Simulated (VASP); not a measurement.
# LaBi with r2SCAN: from relaxation to properties, part 2 of 2

Aim: relax LaBi with r2SCAN, compute its properties on that cell and hold them against experiment. The start is a cell from a database of measured crystal structures.

VASP 6.6.1, plane waves and PAW; the level of theory is named at each step.

So far. Step 11 (Volume scan with r2SCAN (run 4)): The run ends at a pressure of 0.02 GPa. Step 12 (Volume scan with r2SCAN (run 5)): The pressure falls from 0.02 to -0.94 GPa.

The database entry behind the starting cell differs from later determinations by our own check (about 0.2 % short), so it need not match the best structure at ambient conditions.

## Step 13: Volume scan with r2SCAN (run 6)

Contents of INCAR:

```
SYSTEM = LaBi
PREC = Accurate
ENCUT = 400
EDIFF = 1E-06
NELM = 100
ISMEAR = 1
SIGMA = 0.2
LREAL = .FALSE.
ALGO = Normal
METAGGA = R2SCAN
LASPH = .TRUE.
NBANDS = 19
LORBIT = 11
LWAVE = .FALSE.
LCHARG = .FALSE.
KPAR = 2
ISIF = 2
```

Contents of POSCAR:

```
LaBi
1.0
    0.0000000000      3.3714421210      3.3714421210
    3.3714421210      0.0000000000      3.3714421210
    3.3714421210      3.3714421210      0.0000000000
La Bi
1 1
Direct
    0.0000000000      0.0000000000      0.0000000000
    0.5000000000      0.5000000000      0.5000000000
```

Contents of KPOINTS:

```
Automatic mesh
0
Gamma
6 6 6
0 0 0
```

Potentials, in the order of the species: La and Bi_d (PBE family, release 64).

The run is started by

```bash
> mpirun -np 2 vasp_std
```

It took 48 s on 2 MPI ranks of AMD EPYC 7R43, shared host; peak memory 0.31 GiB; 93 s of CPU time.

The pressure falls from -0.94 to -1.82 GPa.

The run ends at a pressure of -1.82 GPa.

## Step 14: Volume scan with r2SCAN (run 7)

A prediction first. A parabola through the 6 pressures of evenly scaled cells so far, P = 0.02 -51.5 t +121 t² GPa with t = ln(V/V₁) and V₁ the volume at scale 1, gives -2.57 GPa at t = +0.0583.

INCAR is that of step 13.

Contents of POSCAR:

```
LaBi
1.0
    0.0000000000      3.3929168536      3.3929168536
    3.3929168536      0.0000000000      3.3929168536
    3.3929168536      3.3929168536      0.0000000000
La Bi
1 1
Direct
    0.0000000000      0.0000000000      0.0000000000
    0.5000000000      0.5000000000      0.5000000000
```

KPOINTS is that of step 13.

The run is started by

```bash
> mpirun -np 2 vasp_std
```

Elapsed: 47 s, on 2 MPI ranks; peak memory 0.32 GiB; 92 s of CPU time.

The pressure falls from -1.82 to -2.61 GPa. The parabola predicted -2.57 GPa, +0.04 GPa off.

## Step 15: The series together

Times are for 2 MPI ranks of AMD EPYC 7R43, shared host. The runs compared:

| no. | volume scale | energy above the lowest point (meV/atom) | pressure (GPa) | time | memory (GiB) |
| --- | --- | --- | --- | --- | --- |
| 1 | 0.94 | 24.5 | 3.674 | 47 s | 0.29 |
| 2 | 0.96 | 10.63 | 2.324 | 48 s | 0.3 |
| 3 | 0.98 | 2.66 | 1.113 | 45 s | 0.3 |
| 4 | 1 | 0 | 0.01795 | 51 s | 0.31 |
| 5 | 1.02 | 1.97 | -0.9406 | 48 s | 0.31 |
| 6 | 1.04 | 8.2 | -1.817 | 48 s | 0.31 |
| 7 | 1.06 | 18.23 | -2.606 | 47 s | 0.32 |

## Step 16: Fit for r2SCAN

This step: Birch-Murnaghan fit, r2SCAN; plane waves and PAW (VASP 6.6.1).

This step runs nothing: it gathers the runs above.

Numbers from this step:

```yaml
pressure_derivative_of_the_bulk_modulus: 4.562
r_m_s_error_of_the_fit: 1.42e-5 eV/atom
minimum_inside_the_sampled_range: yes
bulk_modulus: 50.93 GPa
equilibrium_volume_of_the_fit: 36.89 Å³/atom
```

The energy above the fitted minimum by volume:

| volume (Å³/atom) | energy above the fitted minimum (eV/atom) |
| --- | --- |
| 34.64 | 0.0245 |
| 35.37 | 0.0107 |
| 36.11 | 0.00269 |
| 36.85 | 3.7e-5 |
| 37.58 | 0.00201 |
| 38.32 | 0.00824 |
| 39.06 | 0.0183 |

The fitted volume lies +0.11 % from the relaxed one. At a finite cutoff and mesh the minimum of the energy and the zero of the stress don't quite coincide, and the relaxation stops at a threshold.

## Step 17: Vibrations at Γ (r2SCAN)

This step: r2SCAN; plane waves and PAW (La, Bi_d) (VASP 6.6.1).

Zone-centre modes test whether the atoms sit at a minimum within this cell. IBRION = 6 takes the force constants from differences of forces between displaced cells, so the forces must be tight.

INCAR, as its differences from that of step 14:

```diff
@@ -3,3 +3,3 @@
 ENCUT = 400
-EDIFF = 1E-06
+EDIFF = 1E-08
 NELM = 100
@@ -16,2 +16,6 @@
 KPAR = 2
+IBRION = 6
+NFREE = 2
+POTIM = 0.015
 ISIF = 2
+NSW = 1
```

Contents of POSCAR:

```
LaBi
1.0
    0.0000000000      3.3276522019      3.3276522019
    3.3276522019      0.0000000000      3.3276522019
    3.3276522019      3.3276522019      0.0000000000
La Bi
1 1
Direct
    0.0000000000      0.0000000000      0.0000000000
    0.5000000000      0.5000000000      0.5000000000
```

Contents of KPOINTS:

```
Automatic mesh
0
Gamma
10 10 10
0 0 0
```

The run is started by

```bash
> mpirun -np 2 vasp_std
```

It took 33 min on 2 MPI ranks; peak memory 0.6 GiB; 66 min of CPU time.

The last energy, forces, stress and levels in OUTCAR belong to the last displaced cell, not to the cell of POSCAR.

Numbers from this step:

| Item | Value |
| --- | --- |
| irreducible k-points | 47 |
| pressure of the cell | 0.01326 GPa |
| largest force of the cell | 0 eV/Å |

Modes at Γ, with each element's share of the kinetic energy:

| mode | frequency (cm⁻¹) | symmetry | La % | Bi % |
| --- | --- | --- | --- | --- |
| 1 | -2.7 | acoustic | 37 | 63 |
| 2 | -2.7 | acoustic | 37 | 63 |
| 3 | -2.7 | acoustic | 37 | 63 |
| 4 | 101.8 | T1u | 63 | 37 |
| 5 | 101.8 | T1u | 63 | 37 |
| 6 | 101.8 | T1u | 63 | 37 |

Displacements in mode 6 (101.8 cm⁻¹), the largest set to 1:
```
La1  0.00  1.00  0.00
Bi2  0.00 -0.63  0.00
```

The three acoustic modes lie within 2.7 cm⁻¹ of zero, and all others are real. By the characters of their eigenvectors the optical modes sort into (cm⁻¹) infrared active: T1u 102.

## Step 18: Summary of results

```yaml
relaxed_volume: 36.85 Å³/atom
relaxed_conventional_cell_a_b_c: 6.655, 6.655, 6.655 Å
space_group_after_relaxing_within_0p02_a: Fm-3m (No. 225)
band_gap: none, a metal
dos_at_the_fermi_level: 0.0297 states/eV/cell
bulk_modulus_from_the_fit: 50.9 GPa
volume_from_the_fit: 36.9 Å³/atom
highest_zone_centre_mode: 102 cm⁻¹
```

What this shows: With r2SCAN, LaBi relaxes to 36.85 Å³/atom in space group Fm-3m (held by the symmetry of the run), comes out as a metal and has a bulk modulus of 50.9 GPa. Against the listed cell the volume lies +4.2 %. Not obtained: band structure (r2SCAN + SOC), because the run did not converge. Bands along the symmetry lines (r2SCAN): Of the bands kept, 4 cross the Fermi level on this path. Vibrations at Γ (r2SCAN): The highest mode in this list at Γ, 101.8 cm⁻¹, has its largest share on La (63 % of the kinetic energy). Spin-orbit coupling is left out, and with elements this heavy it would split and shift bands near the Fermi level. The k-sampling is coarse for a metal, so the Fermi level, pressures and the shape of the cell carry errors. Modes at Γ alone can't show that the crystal is stable at other wave vectors. No search among competing phases was made, and a listed structure need not be the one stable at ambient conditions. All values are for a static lattice at zero temperature.

Computed beside measured:

```
          quantity  measured  Birch-Murnaghan fit, r2SCAN
bulk modulus (GPa)        52                  51 (-2.1 %)
```

Measured values from arxiv:1607.03560 (2016).

**Verdict.** The bulk modulus is off by -2.1 %: good agreement. The grades are ours: good and fair within 5 and 12 % for the bulk modulus. For bulk modulus the calculation has a static lattice, without zero-point motion or thermal expansion.

[Lines on the potential files, build, host, timing and source positions are cut from VASP's logs without a mark.]

[Logs are printed without paths, hosts, clocks, repeated set-up lines and the standing remarks that a program may print on its own settings, such as how far it seeks lower states.]

[Hosts, paths, dates, database ids (printed as entryN), source tags and the programs' standing remarks are cut or masked in the printed files.]

[A measured line is paired with the nearest computed mode of its activity, which favours agreement.]

[In band tables of VASP the shares of atoms and orbitals are scaled to a sum of 1 inside the atoms' spheres.]
